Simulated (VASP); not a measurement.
# Bi2Pd (I4/mmm) in VASP: single point with PBEsol

Aim: the single point of Bi2Pd with PBEsol.

Everything below comes from runs of VASP 6.6.1. Logs are shortened: lines on timing, memory, paths and dates and some standing lists are left out, and cuts for length are marked.

## Step 1: The cell of the first run

Symmetry: I4/mmm, No. 139, tetragonal system. Conventional cell: a = 3.384 Å, b = 3.384 Å, c = 13.069 Å, α = 90.00°, β = 90.00°, γ = 90.00°. Bi (site symmetry 4mm) has 4 Pd at 2.99 Å and 9 Bi at 3.38 to 3.80 Å within 3.9 Å. Pd (site symmetry 4/mmm) has 8 Bi at 2.99 Å and 4 Pd at 3.38 Å within 3.9 Å.

## Step 2: Single point, PBEsol (24.95 Å³/atom)

The input, INCAR:

```
PREC = Accurate
ENCUT = 520
EDIFF = 1E-7
ISMEAR = -1
SIGMA = 0.08
LREAL = F
LASPH = T
NELM = 60
ALGO = Normal
ISIF = 2
LWAVE = F
LCHARG = F
GGA = PS
NBANDS = 27
```

The input, KPOINTS:

```
Automatic mesh
0
Gamma
  15 15 15
```

The input, POSCAR:

```
Bi2Pd
1.0
   -1.6921327748      1.6921327748      6.5344913191
    1.6921327748     -1.6921327748      6.5344913191
    1.6921327748      1.6921327748     -6.5344913191
Bi Pd
2 1
Direct
    0.3630000000      0.3630000000      0.0000000000
    0.6370000000      0.6370000000      0.0000000000
    0.0000000000      0.0000000000      0.0000000000
```

Potentials or basis: VASP PAW PBE potentials, release 64 (Bi_d, Pd).

The run is started by

```console
$ cat potpaw_PBE.64/Bi_d/POTCAR potpaw_PBE.64/Pd/POTCAR > POTCAR
$ mpirun -np 1 vasp_std > vasp.out
```

OUTCAR:

```text
PREC = Accurate
   ENCUT = 520
   EDIFF = 1E-7
   ISMEAR = -1
   LREAL = F
   LASPH = T
   NELM = 60
   ISIF = 2
   GGA = PS

 ion  position               nearest neighbor table
   1  0.363  0.363  0.000-   3 2.99   3 2.99   3 2.99   3 2.99   2 3.58   2 3.80   2 3.80   2 3.80
                             2 3.80
   2  0.637  0.637  0.000-   3 2.99   3 2.99   3 2.99   3 2.99   1 3.58   1 3.80   1 3.80   1 3.80
                             1 3.80
   3  0.000  0.000  0.000-   2 2.99   1 2.99   2 2.99   1 2.99   2 2.99   1 2.99   1 2.99   2 2.99

  LATTYP: Found a body centered tetragonal cell.
 ALAT       =     3.3842655496
 C/A-ratio  =     3.8616894705

  Lattice vectors:

 A1 = (  -1.6921327748,   1.6921327748,   6.5344913191)
 A2 = (   1.6921327748,  -1.6921327748,   6.5344913191)
 A3 = (   1.6921327748,   1.6921327748,  -6.5344913191)

Analysis of symmetry for initial positions (statically):
=====================================================================
 Subroutine PRICEL returns:
 Original cell was already a primitive cell.

 Routine SETGRP: Setting up the symmetry group for a
 body centered tetragonal supercell.

 Subroutine GETGRP returns: Found 16 space group operations
 (whereof 16 operations were pure point group operations)
 out of a pool of 16 trial point group operations.

The static configuration has the point symmetry D_4h.

Analysis of symmetry for dynamics (positions and initial velocities):
=====================================================================
 Subroutine PRICEL returns:
 Original cell was already a primitive cell.

 Routine SETGRP: Setting up the symmetry group for a
 body centered tetragonal supercell.

 Subroutine GETGRP returns: Found 16 space group operations
 (whereof 16 operations were pure point group operations)
 out of a pool of 16 trial point group operations.

The dynamic configuration has the point symmetry D_4h.

 Subroutine INISYM returns: Found 16 space group operations
 (whereof 16 operations are pure point group operations),
 and found     1 'primitive' translations

----------------------------------------------------------------------------------------

                                     Primitive cell

  volume of cell :      74.8412

  direct lattice vectors                    reciprocal lattice vectors
    -1.692132775  1.692132775  6.534491319     0.000000000  0.295485087  0.076517050
     1.692132775 -1.692132775  6.534491319     0.295485087  0.000000000  0.076517050
     1.692132775  1.692132775 -6.534491319     0.295485087  0.295485087  0.000000000

  length of vectors
     6.958893838  6.958893838  6.958893838     0.305231544  0.305231544  0.417879017

  position of ions in fractional coordinates (direct lattice)
     0.363000000  0.363000000  0.000000000
     0.637000000  0.637000000  0.000000000
     0.000000000  0.000000000  0.000000000

  ion indices of the primitive-cell ions
   primitive index   ion index
                 1           1
                 2           2
                 3           3

----------------------------------------------------------------------------------------

 KPOINTS: Automatic mesh

Automatic generation of k-mesh.
 Grid dimensions read from file:
 generate k-points for:   15   15   15

 Generating k-lattice:

  Cartesian coordinates                     Fractional coordinates (reciprocal lattice)
     0.000000000  0.019699006  0.005101137     0.066666667  0.000000000  0.000000000
     0.019699006  0.000000000  0.005101137     0.000000000  0.066666667  0.000000000
     0.019699006  0.019699006  0.000000000     0.000000000  0.000000000  0.066666667

  Length of vectors
     0.020348770  0.020348770  0.027858601

  Shift w.r.t. Gamma in fractional coordinates (k-lattice)
     0.000000000  0.000000000  0.000000000

 Subroutine IBZKPT returns following result:
 ===========================================

 Found    288 irreducible k-points:

 Following reciprocal coordinates:
            Coordinates               Weight
  0.000000  0.000000  0.000000      1.000000
  0.066667 -0.000000  0.000000      8.000000
  0.133333 -0.000000  0.000000      8.000000
  0.200000 -0.000000  0.000000      8.000000
  0.266667 -0.000000  0.000000      8.000000
  0.333333 -0.000000  0.000000      8.000000
[... 16 lines left out ...]
  0.133333  0.133333  0.000000      8.000000
  0.200000  0.133333  0.000000     16.000000
 [... further k-points ...]
   k-points           NKPTS =    288   k-points in BZ     NKDIM =    288   number of bands    NBANDS=     27
   number of dos      NEDOS =    301   number of ions     NIONS =      3
   total plane-waves  NPLWV = 157464
   dimension x,y,z NGX =    54 NGY =   54 NGZ =   54
   dimension x,y,z NGXF=   108 NGYF=  108 NGZF=  108
   ions per type =               2   1
   NGX,Y,Z   is equivalent  to a cutoff of  12.90, 12.90, 12.90 a.u.
   NGXF,Y,Z  is equivalent  to a cutoff of  25.80, 25.80, 25.80 a.u.
 SYSTEM =  unknown system
   PREC   = accura    normal or accurate (medium, high low for compatibility)
   ISTART =      0    job   : 0-new  1-cont  2-samecut
   ICHARG =      2    charge: 1-file 2-atom 10-const
   ISPIN  =      1    spin polarized calculation?
   LNONCOLLINEAR =      F non collinear calculations
   LSORBIT =      F    spin-orbit coupling
   LASPH  =      T    aspherical Exc in radial PAW
   ENCUT  =  520.0 eV  38.22 Ry    6.18 a.u.  12.94 12.94 12.94*2*pi/ulx,y,z
   NELM   =     60;   NELMIN=  2; NELMDL= -5     # of ELM steps
   EDIFF  = 0.1E-06   stopping-criterion for ELM
   LREAL  =      F    real-space projection
   EDIFFG = 0.1E-05   stopping-criterion for IOM
   NSW    =      0    number of steps for IOM
   IBRION =     -1    ionic relax: 0-MD 1-quasi-New 2-CG
   NFREE  =      0    steps in history (QN), initial steepest desc. (CG)
   ISIF   =      2    stress and relaxation
   ISYM   =      2    0-nonsym 1-usesym 2-fastsym
   POTIM  = 0.5000    time-step for ionic-motion
   TEBEG  =    0.0;   TEEND  =   0.0 temperature during run
   PSTRESS=    0.0 pullay stress
   NELECT =      40.0000    total number of electrons
   NUPDOWN=      -1.0000    fix difference up-down
   EMIN   =  10.00;   EMAX   =-10.00  energy-range for DOS
   EFERMI =   0.00;   METHOD = LEGACY
   ISMEAR =    -1;   SIGMA  =   0.08  broadening in eV -4-tet -1-fermi 0-gaus
   EFERMI_NEDOS =   21; number of points for ismear=-14 and -15
   IALGO  =     38    algorithm
   IMIX   =      4    mixing-type and parameters
     AMIX     =   0.40;   BMIX     =  1.00
     AMIX_MAG =   1.60;   BMIX_MAG =  1.00
  volume/ion in A,a.u.               =      24.95       168.35
  Fermi-wavevector in a.u.,A,eV,Ry     =   1.328560  2.510615 24.015270  1.765073
  Thomas-Fermi vector in A             =   2.457789
   LORBIT       =      0    0 simple, 1 ext, 2 COOP (PROOUT), +10 PAW based schemes
   GGA     = PS    functional components
   LHFCALC =     F    Hartree Fock is set to
   AEXX    =    0.0000 exact exchange contribution
   IVDW    =     0    specifies the selected vdW correction
   LEPSILON=     F    determine dielectric tensor
   LRPA    =     F    only Hartree local field effects (RPA)
 non-spin polarized calculation
  energy-cutoff  :      520.00
  volume of cell :       74.84
 maximum number of plane-waves:      2033
 NGX is ok and might be reduce to    54
   NGX = 25   NGY = 25   NGZ = 25

 number of electron      40.0000002 magnetization

 Free energy of the ion-electron system (eV)
  ---------------------------------------------------
  ext. energy  EPLUGINS =         0.00000000
  ---------------------------------------------------
  free energy    TOTEN  =       -15.26297534 eV

  energy without entropy =      -15.23612790  energy(sigma->0) =      -15.24955162

 E-fermi :   8.6976     XC(G=0): -11.1319

 val. band max:        8.6965083283   @ k =   0.2667   0.2000   0.1333
 cond. band min:       8.7100614238   @ k =  -0.4667   0.3333   0.0000
 fundamental gap:      0.0135530955
 Fermi energy:         8.6975723184

 k-point     1 :       0.0000    0.0000    0.0000
  band No.  band energies     occupation
      1     -14.4620      2.00000
      2     -14.4533      2.00000
      3     -14.3845      2.00000
      4     -14.3332      2.00000
      5     -14.2786      2.00000
      6     -14.2786      2.00000
[... 19 lines left out ...]
     26      15.5243      0.00000
     27      17.2751      0.00000

 k-point     2 :       0.0667   -0.0000    0.0000
  band No.  band energies     occupation
      1     -14.4558      2.00000
      2     -14.4473      2.00000
      3     -14.3820      2.00000
      4     -14.3304      2.00000
      5     -14.2811      2.00000
      6     -14.2783      2.00000
[... 19 lines left out ...]
     26      16.0539      0.00000
     27      17.2958      0.00000

 k-point     3 :       0.1333   -0.0000    0.0000
  band No.  band energies     occupation
      1     -14.4397      2.00000
      2     -14.4324      2.00000
      3     -14.3727      2.00000
      4     -14.3215      2.00000
      5     -14.2879      2.00000
      6     -14.2776      2.00000
[... 19 lines left out ...]
     26      17.1099      0.00000
     27      17.4351      0.00000

 k-point     4 :       0.2000   -0.0000    0.0000
  band No.  band energies     occupation
      1     -14.4218      2.00000
      2     -14.4159      2.00000
      3     -14.3522      2.00000
      4     -14.3109      2.00000
      5     -14.2920      2.00000
      6     -14.2832      2.00000
[... 19 lines left out ...]
     26      16.1863      0.00000
     27      17.1941      0.00000

 k-point     5 :       0.2667   -0.0000    0.0000
  band No.  band energies     occupation
      1     -14.4122      2.00000
      2     -14.3999      2.00000
      3     -14.3259      2.00000
      4     -14.3192      2.00000
      5     -14.2910      2.00000
      6     -14.2788      2.00000
[... 19 lines left out ...]
     26      15.9046      0.00000
     27      16.6820      0.00000

 k-point     6 :       0.3333   -0.0000    0.0000
  band No.  band energies     occupation
      1     -14.4076      2.00000
      2     -14.3884      2.00000
      3     -14.3348      2.00000
      4     -14.3173      2.00000
      5     -14.2855      2.00000
      6     -14.2816      2.00000
[... 444 lines left out ...]
      1     -14.4322      2.00000
      2     -14.4251      2.00000
      3     -14.3713      2.00000
      4     -14.3199      2.00000
      5     -14.2873      2.00000
      6     -14.2782      2.00000
[... 19 lines left out ...]
     26      17.2286      0.00000
     27      17.5321      0.00000

 k-point    22 :      -0.0667    0.0667    0.0000
  band No.  band energies     occupation
      1     -14.4492      2.00000
      2     -14.4409      2.00000
      3     -14.3797      2.00000
      4     -14.3280      2.00000
      5     -14.2816      2.00000
      6     -14.2787      2.00000
[... 19 lines left out ...]
     26      16.2993      0.00000
     27      17.3943      0.00000

 k-point    23 :       0.1333    0.1333    0.0000
  band No.  band energies     occupation
      1     -14.4134      2.00000
      2     -14.4048      2.00000
      3     -14.3676      2.00000
      4     -14.3136      2.00000
      5     -14.2939      2.00000
      6     -14.2862      2.00000
[... 19 lines left out ...]
     26      17.2217      0.00000
     27      17.4228      0.00000

 k-point    24 :       0.2000    0.1333    0.0000
  band No.  band energies     occupation
      1     -14.3913      2.00000
      2     -14.3833      2.00000
      3     -14.3517      2.00000
      4     -14.3106      2.00000
      5     -14.2983      2.00000
      6     -14.2873      2.00000
[... 19 lines left out ...]
     26      17.4303      0.00000
     27      17.6143      0.00000

 [... further k-points ...]

------------------------ aborting loop because EDIFF is reached ----------------------------------------

  FORCE on cell =-STRESS in cart. coord.  units (eV):
  Direction    XX          YY          ZZ          XY          YZ          ZX
  --------------------------------------------------------------------------------------
  -------------------------------------------------------------------------------------
  Total       -1.2873957     -1.2873957     -1.4352699      0.0000000     -0.0000000      0.0000000
  in kB      -27.5601766    -27.5601766    -30.7258222      0.0000000     -0.0000000      0.0000000
  external PRESSURE =     -28.6153918 kB  Pullay stress =       0.0000000 kB

 VOLUME and BASIS-vectors are now :
 -----------------------------------------------------------------------------
  energy-cutoff  :      520.00
  volume of cell :       74.84
      direct lattice vectors                 reciprocal lattice vectors
    -1.692132775  1.692132775  6.534491319     0.000000000  0.295485087  0.076517050
     1.692132775 -1.692132775  6.534491319     0.295485087  0.000000000  0.076517050
     1.692132775  1.692132775 -6.534491319     0.295485087  0.295485087  0.000000000

 POSITION                                       TOTAL-FORCE (eV/Angst)
 -----------------------------------------------------------------------------------
      0.00000      0.00000      4.74404        -0.000000     -0.000000      0.225097
      0.00000      0.00000      8.32494         0.000000      0.000000     -0.225097
      0.00000      0.00000      0.00000         0.000000      0.000000      0.000000
 -----------------------------------------------------------------------------------
    total drift:                                0.000000      0.000000     -0.000000

  FREE ENERGIE OF THE ION-ELECTRON SYSTEM (eV)
  ---------------------------------------------------
  free  energy   TOTEN  =       -15.2629753363 eV

  energy  without entropy=      -15.2361278956  energy(sigma->0) =      -15.24955162
```

It took 28 min on 1 thread of Intel Xeon Platinum 8259CL at 2.50GHz (Skylake/Cascade Lake), shared host; peak memory 0.77 GiB.

What came out:

| Quantity | Value |
| --- | --- |
| Free energy | -15.2630 eV |
| Pressure | -2.9 GPa |
| Largest force | 0.225 eV/Å |
| Band gap on the k mesh | zero (bands 20 and 21 overlap by 3.12 eV) |

Forces in eV/Å, atoms in the order of the input:
```
Bi   0.000  0.000  0.225
Bi   0.000  0.000 -0.225
Pd   0.000  0.000  0.000
```

Caveat: the PAW data sets were made with another functional, which shifts forces and pressure a little; spin-orbit coupling is left out, which moves the levels of the heavy elements.
